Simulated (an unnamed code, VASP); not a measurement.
# SrHfO3: VASP beside the unnamed code, part 2 of 2

Aim: how closely do two programs agree when they are given the same cell, functional and k mesh? The cell is taken from a series of runs on this material, whose earlier steps may have relaxed, scaled, displaced or heated it; both programs get it as it stands.

VASP 6.6.1 and the unnamed code.

So far. Step 2 (VASP: single point, PBE0): The run ends at a pressure of -1.52 GPa.

## (3) the unnamed code: single point, PBE0

Level of this step: the unnamed code beside VASP: Kohn-Sham DFT, plane waves, PBE0 (unnamed code).

The unnamed code runs on its PAW soft_1 files.

The same cell, functional and mesh now go to the unnamed code, which takes its cutoff from its data sets.

File input.yaml:

```yaml
crystal:
  lattice:
    - [4.1138, 0.0, 0.0]
    - [0.0, 4.1138, 0.0]
    - [0.0, 0.0, 4.1138]
  atoms:
    - { symbol: Sr, position: [0.5, 0.5, 0.5] }
    - { symbol: Hf, position: [0.0, 0.0, 0.0] }
    - { symbol: O, position: [0.5, 0.0, 0.0] }
    - { symbol: O, position: [0.0, 0.5, 0.0] }
    - { symbol: O, position: [0.0, 0.0, 0.5] }
kpoints:
  mp_grid: { grid: [4, 4, 4] }
  band_path:
    path: [[0.0, 0.0, 0.0], [0.0, 0.5, 0.0], [0.5, 0.5, 0.0], [0.5, 0.5, 0.5]]
    npoints: 1
hamiltonian:
  xc: pbe0
  pseudopotentials: { kind: paw, paw: { folder: "./paw" } }
scf:
  occupations: { method: fixed }
  n_extra_bands: 5
output:
  eigenvalues: true
```

Run with:

```console
$ dft run input.yaml --threads 3 --pin off --max-ram 92160MiB --backend cuda --events-out ev --progress --plain --runs-dir out --devices 1 --max-vram 13GiB
```

Numbers of over 12 decimals in the logs are rounded to 6 here.

What it wrote:

```text
scf.n_extra_bands = 5 over 27 filled bands (N_el = 54.0): the run solves 32 bands
GPUs: using 1 of 1 available (devices: 1).
Engine: dft, x86_64-unknown-linux-gnu
Pseudopotentials: kind: paw
Pseudopotential: Sr, paw, valence charge 10, recommended cutoff 420 eV (normal), <dir>
Pseudopotential: Hf, paw, valence charge 26, recommended cutoff 420 eV (normal), <dir>
Pseudopotential: O, paw, valence charge 6, recommended cutoff 420 eV (normal), <dir>
Functional definition: PBE0
  parameter a = 0.25
  parameter kappa = 0.804
  parameter beta = 0.066725
  exchange = (1 - a)*pbe_x(kappa = kappa, mu = beta*pi^2/3) + a*exact_x
  correlation = pbe_c(beta = beta)
davidson cushion auto → on  (no smearing: the cushion is to keep the highest requested band from converging to the state above it; pin scf.eigensolver.cushion to override)
device memory: the entry about to start is reckoned to put 0.7 GiB on a device that reports 61.6 GiB free (of which the cap on the GPU budget leaves the run 13.0 GiB)
GPU FFT provider: cuFFT
GPU libraries: cuBLAS 13.8.2, cuFFT 12.4.0, cuSOLVER 12.3.4
Crystal: 5 atoms, lattice volume = 69.619 Å³
Basis set: ecut = 420 eV, 1357 PW (Γ)
Bands: 32, of which v1, the nominal top of the filled ones, is band 27 counted from 1 (26 counted from 0)
Symmetry: 48 space group operations
Space group: Pm-3m (ITA 221), of the structure as read, at distance tolerance 4.1e-5 Å
k-points: 10 of 64
Non-local potential: Sr, projectors of the file, l = 0: 3, l = 1: 2, l = 2: 2
Non-local potential: Hf, projectors of the file, l = 0: 3, l = 1: 2, l = 2: 2, l = 3: 3
Non-local potential: O, projectors of the file, l = 0: 2, l = 1: 2, l = 2: 1
PAW form: soft (Blöchl's): semilocal exchange-correlation on the pseudo side does not see the compensation charge
PAW frozen core: Sr, regenerated for the run's functional, and the local potential with it (the file was generated under x = pbe(κ = 0.804, μ = 0.219515), c = pbe(β = 0.066725))
PAW frozen core: Hf, regenerated for the run's functional, and the local potential with it (the file was generated under x = pbe(κ = 0.804, μ = 0.219515), c = pbe(β = 0.066725))
PAW frozen core: O, regenerated for the run's functional, and the local potential with it (the file was generated under x = pbe(κ = 0.804, μ = 0.219515), c = pbe(β = 0.066725))
PAW one-centre angular grid: Sr, 110 points (default); XC on 64 Gauss nodes
PAW one-centre angular grid: Hf, 590 points (default); XC on 64 Gauss nodes
PAW one-centre angular grid: O, 110 points (default); XC on 64 Gauss nodes
Initial density: superposition of atomic densities (chi_scale 0.1, normalization cell, long waves kept (reshape's long-wave potential 0.00 eV rms))
Initial wavefunctions: pseudopotential atomic-orbital guess
GPU buffer pool allocated for 27000 grid points (all kernels)
GPU transforms: local potential and band sums: pruned to the plane-wave sphere, on 27×27×27
Functional: x = pbe(κ = 0.804, μ = 0.219515), c = pbe(β = 0.066725), warm-up for x = 0.75 pbe(κ = 0.804, μ = 0.219515) + 0.25 exact, c = pbe(β = 0.066725)
SCF iter   1: F=—  HF=-20978.478103 eV  |F-HF|=—  |Δ(HF+E_count)|=         —  Δρ=7.90e-2  dr2=3.56e0  ethr=1.00e-1  ⟨swp⟩=6.7  Hψ=960  notcnv=0
preconditioner: auto → none  [insulator: Δε(μ)=2.483 eV  Ē_g=15.386 eV  n_scr=18 (ndim 8)  ℏωp=29.5 eV  f_vac=0.000]
SCF iter   2: F=—  HF=-20978.005010 eV  |F-HF|=—  |Δ(HF+E_count)|=   4.73e-1  Δρ=4.07e-2  dr2=1.10e0  ethr=6.59e-3  ⟨swp⟩=4.7  Hψ=1001  notcnv=0
SCF iter   3: F=—  HF=-20977.760445 eV  |F-HF|=—  |Δ(HF+E_count)|=   2.45e-1  Δρ=2.02e-2  dr2=1.41e-1  ethr=2.03e-3  ⟨swp⟩=3.8  Hψ=905  notcnv=0
SCF iter   4: F=—  HF=-20977.775111 eV  |F-HF|=—  |Δ(HF+E_count)|=   1.47e-2  Δρ=6.34e-3  dr2=1.61e-2  ethr=2.60e-4  ⟨swp⟩=3.5  Hψ=794  notcnv=0  defer=1
SCF iter   5: F=—  HF=-20977.783198 eV  |F-HF|=—  |Δ(HF+E_count)|=   8.09e-3  Δρ=2.56e-3  dr2=1.66e-3  ethr=2.98e-5  ⟨swp⟩=4.1  Hψ=1016  notcnv=0
iter 6 solved again at ethr=2.18e-7 eV; its pass at ethr=3.07e-6 eV (dr2=1.17e-4 eV) is discarded
SCF iter   6: F=-20977.784324 eV  HF=-20977.784275 eV  |F-HF|=4.89e-5  |Δ(HF+E_count)|=   1.08e-3  Δρ=5.30e-4  dr2=1.21e-4  ethr=2.18e-7  ⟨swp⟩=3.1  Hψ=1647  notcnv=0  defer=1
SCF 1 stopped early in 6 iterations: F = -20977.784324 eV  dr2 = 1.21e-4
  greatest PAW one-centre occupation: 0.999 electrons in one spin orbital (limit 2), on the Hf atom at site 1 (counted from 0), in its partial waves of l = 0
device memory: the entry about to start is reckoned to put 1.3 GiB on a device that reports 59.5 GiB free (of which the cap on the GPU budget leaves the run 13.0 GiB)
GPU FFT provider: cuFFT
GPU libraries: cuBLAS 13.8.2, cuFFT 12.4.0, cuSOLVER 12.3.4
Initial density: handed on by an earlier stage of this run
Initial wavefunctions: those handed on with the density
GPU buffer pool allocated for 27000 grid points (all kernels)
GPU transforms: local potential and band sums: pruned to the plane-wave sphere, on 27×27×27
Functional: x = 0.75 pbe(κ = 0.804, μ = 0.219515) + 0.25 exact, c = pbe(β = 0.066725)
Exchange kernel: α = 0.2500, full range, Wigner–Seitz truncation, v(0) = 9280.0262 eV·Å³, q-mesh 4×4×4, nearest image of the exchange supercell L = 16.46 Å, pair-density grid 20×20×20, without the augmentation charges, whose exchange is taken in its separable form by FFT convolution over the k-point mesh (sized by the pseudopotential files, 30×30×30 at the most), smooth part of the exact exchange by density-matrix convolution in up to 2.45 GiB of GPU memory as planned if the GPU has room (build and FFT work areas not counted)
Frozen-core exchange: fock
SCF iter   1: F=—  HF=-20978.127674 eV  |F-HF|=—  |Δ(HF+E_count)|=         —  Δρ=8.95e-3  dr2=6.61e-2  ethr=2.24e-6  ⟨swp⟩=7.4  Hψ=1652  notcnv=0
preconditioner: auto → none  [insulator: Δε(μ)=6.301 eV  Ē_g=20.800 eV  n_scr=18 (ndim 8)  ℏωp=31.5 eV  f_vac=0.016]
SCF iter   2: F=—  HF=-20978.068351 eV  |F-HF|=—  |Δ(HF+E_count)|=   5.93e-2  Δρ=5.52e-3  dr2=1.56e-2  ethr=2.24e-6  ⟨swp⟩=4.8  Hψ=1310  notcnv=0
SCF iter   3: F=—  HF=-20978.064135 eV  |F-HF|=—  |Δ(HF+E_count)|=   4.22e-3  Δρ=1.91e-3  dr2=5.19e-3  ethr=2.24e-6  ⟨swp⟩=4.0  Hψ=1157  notcnv=0
SCF iter   4: F=—  HF=-20978.093454 eV  |F-HF|=—  |Δ(HF+E_count)|=   2.93e-2  Δρ=1.67e-3  dr2=2.59e-3  ethr=2.24e-6  ⟨swp⟩=4.3  Hψ=1201  notcnv=0
SCF iter   5: F=—  HF=-20978.092364 eV  |F-HF|=—  |Δ(HF+E_count)|=   1.09e-3  Δρ=1.87e-4  dr2=8.19e-5  ethr=2.24e-6  ⟨swp⟩=3.7  Hψ=941  notcnv=0
SCF iter   6: F=-20978.092885 eV  HF=-20978.092902 eV  |F-HF|=1.71e-5  |Δ(HF+E_count)|=   5.38e-4  Δρ=1.54e-4  dr2=2.00e-5  ethr=3.65e-8  ⟨swp⟩=4.4  Hψ=1218  notcnv=0
SCF 2 stopped early in 6 iterations: F = -20978.092885 eV  dr2 = 2.00e-5
  greatest PAW one-centre occupation: 1.002 electrons in one spin orbital (limit 2), on the Hf atom at site 1 (counted from 0), in its partial waves of l = 0
hybrid outer 1: dexx = +3.364e-2 eV, tail = 1.06e-3 eV
GPU FFT provider: cuFFT
GPU libraries: cuBLAS 13.8.2, cuFFT 12.4.0, cuSOLVER 12.3.4
GPU buffer pool allocated for 27000 grid points (all kernels)
GPU transforms: local potential and band sums: pruned to the plane-wave sphere, on 27×27×27
Exchange kernel: α = 0.2500, full range, Wigner–Seitz truncation, v(0) = 9280.0262 eV·Å³, q-mesh 4×4×4, nearest image of the exchange supercell L = 16.46 Å, pair-density grid 20×20×20, without the augmentation charges, whose exchange is taken in its separable form by FFT convolution over the k-point mesh (sized by the pseudopotential files, 30×30×30 at the most), smooth part of the exact exchange by density-matrix convolution in up to 2.45 GiB of GPU memory as planned if the GPU has room (build and FFT work areas not counted)
Frozen-core exchange: fock
SCF iter   1: F=—  HF=-20978.092378 eV  |F-HF|=—  |Δ(HF+E_count)|=         —  Δρ=8.31e-5  dr2=2.02e-6  ethr=9.84e-6  ⟨swp⟩=2.0  Hψ=710  notcnv=0
preconditioner: auto → none  [insulator: Δε(μ)=6.123 eV  Ē_g=20.622 eV  n_scr=18 (ndim 8)  ℏωp=31.5 eV  f_vac=0.019]
SCF iter   2: F=—  HF=-20978.092388 eV  |F-HF|=—  |Δ(HF+E_count)|=   9.59e-6  Δρ=5.08e-5  dr2=1.30e-6  ethr=2.85e-9  ⟨swp⟩=4.9  Hψ=1251  notcnv=0
iter 3 solved again at ethr=9.70e-11 eV; its pass at ethr=2.29e-9 eV (dr2=5.24e-8 eV) is discarded
SCF iter   3: F=-20978.092387 eV  HF=-20978.092387 eV  |F-HF|=1.37e-8  |Δ(HF+E_count)|=   3.84e-7  Δρ=1.64e-5  dr2=9.89e-8  ethr=9.70e-11  ⟨swp⟩=2.8  Hψ=1640  notcnv=0
SCF 3 converged in 3 iterations: F = -20978.092387 eV  dr2 = 9.89e-8
hybrid outer 2: dexx = +3.677e-6 eV, tail = 4.10e-7 eV, Δε = 7.94e-3 eV (about 4.72e-4 eV left of the loop's levels)
the search or the solves at the SCF's close seem to have found levels that the self-consistency loop had missed (the run counts 1). By its estimate they hold under 1e-12 electrons; where the run keeps them, the occupations were computed again with them
device memory: the entry about to start is reckoned to put 0.4 GiB on a device that reports 62.8 GiB free (of which the cap on the GPU budget leaves the run 13.0 GiB)
NSCF: frozen V_eff on 4 k-points
hybrid SCF converged: 2 outer / 9 inner (+6 warm-up), last move |dexx| = 3.68e-6 eV, tail = 4.10e-7 eV
Stability not checked: this state was not tested for a lower state beside it, because the functional holds exact exchange (a hybrid, or Hartree-Fock), whose exchange loop this test does not read (fock_operator; see scf.lower_state_search)
Free energy (F): -20978.092387 eV
Frozen-core exchange: fock
Harris-Foulkes:  -20978.092387 eV  (|F-HF|=1.37e-8)
Internal energy: -20978.092387 eV  (E = F + TS)
E sigma→0 (E₀):  -20978.092387 eV
Fermi energy:    8.986091 eV
--- Per-component energies (eV) ---
  E_band       = -299.766040
  E_kinetic    = 1146.056071
  E_local      = -9517.750239  (includes V_loc(G=0)·N_el)
  E_nonlocal   = 437.497052
  E_hartree    = 4346.420029
  E_xc         = -506.599755
  E_vxc        = -529.490649  (∫ρ·V_xc dr)
  E_exx        = -220.026540  (= α·E_x^exact, valence–valence)
  E_paw        = -10800.442821  (= ΣΔE_a)
  E_vpaw       = -88.874302  (= ΣTr[D̂ρ^β])
  E_aug_tail   = 0.002362  (compensation charges beyond the density's cutoff)
  E_ewald      = -5863.927668
  E_core_change = 0.679121  (= ΣΔE_core)
  E_smearing   = -0.000000  (= −TS)
  E_closure    = -0.000000  (closes the sum)
  Σ components = -20978.092387   (vs F -20978.092387, Δ=0.00e0)
--- Band table (eV; the first three rows and the last of 10) ---
  k-point 0: bands = [... 23 lower, 7.9344, 8.7061, 8.7061, 8.7061, 15.1101, 15.1101, 15.1101, 15.9301, ... 1 higher]
  k-point 1: bands = [... 23 lower, 7.4095, 7.5791, 8.5588, 8.5588, 15.3785, 16.4732, 16.4732, 17.0055, ... 1 higher]
  k-point 2: bands = [... 23 lower, 6.7921, 7.2651, 8.4778, 8.4778, 15.7282, 17.9438, 18.1098, 18.1842, ... 1 higher]
  k-point 9: bands = [... 23 lower, 5.2391, 8.9861, 8.9861, 8.9861, 17.6422, 17.6422, 17.6422, 19.9303, ... 1 higher]
```

Run time: 26 s. Hardware: 1 × NVIDIA H100 80GB HBM3 (shared by up to 6 runs) with 3 threads of AMD EPYC 7R13 (Zen 3), shared host; peak memory 1.1 GiB.

## (4) Comparison

Known differences besides the potentials themselves: exact exchange at q = 0 is treated differently, which shows on coarse meshes; VASP keeps PBE cores, the unnamed code makes them for the functional; fixed occupations in the unnamed code, narrow Gaussian smearing in VASP; the data sets hold 54 valence electrons in the unnamed code (on its PAW soft_1 files) and 38 in VASP; the cutoff is 420 eV in the unnamed code and 520 eV in VASP; VASP takes a coarser grid for exact exchange (PRECFOCK = Fast). Total energies have different zeros and are not compared.

Compared:

```tsv
quantity	unnamed code	VASP	difference
gap on the k mesh (eV)	6.124	6.034	+0.090
```

A gap on the mesh is an upper bound, since the band edges may lie between its points; neither run holds spin-orbit coupling, which can move the band edges of a compound of Hf.

## (5) Results

```
difference in gap on the k mesh (single point, PBE0) : 0.090 eV
```

**Reading.** The difference in gap on the k mesh is 0.090 eV (single point, PBE0), beyond the 0.08 eV picked in this series as the mark of a large difference. The data sets hold unlike numbers of valence electrons (54 in the unnamed code and 38 in VASP), so part of the differences may come from the potentials. What causes the difference of the single point, PBE0 pair stays open here. Such differences can come from data sets, numerical settings and the points named under the comparisons, not from the functional's error against experiment.

[Lines on the potential files, build, host, timing and source positions are cut from VASP's logs without a mark.]

[Logs are printed without paths, hosts, clocks, repeated set-up lines and the standing remarks that a program may print on its own settings, such as how far it seeks lower states.]

[Hosts, paths, dates, database ids (printed as entryN), source tags and the programs' standing remarks are cut or masked in the printed files.]

[VASP runs that did not converge can be left out without a line of their own.]
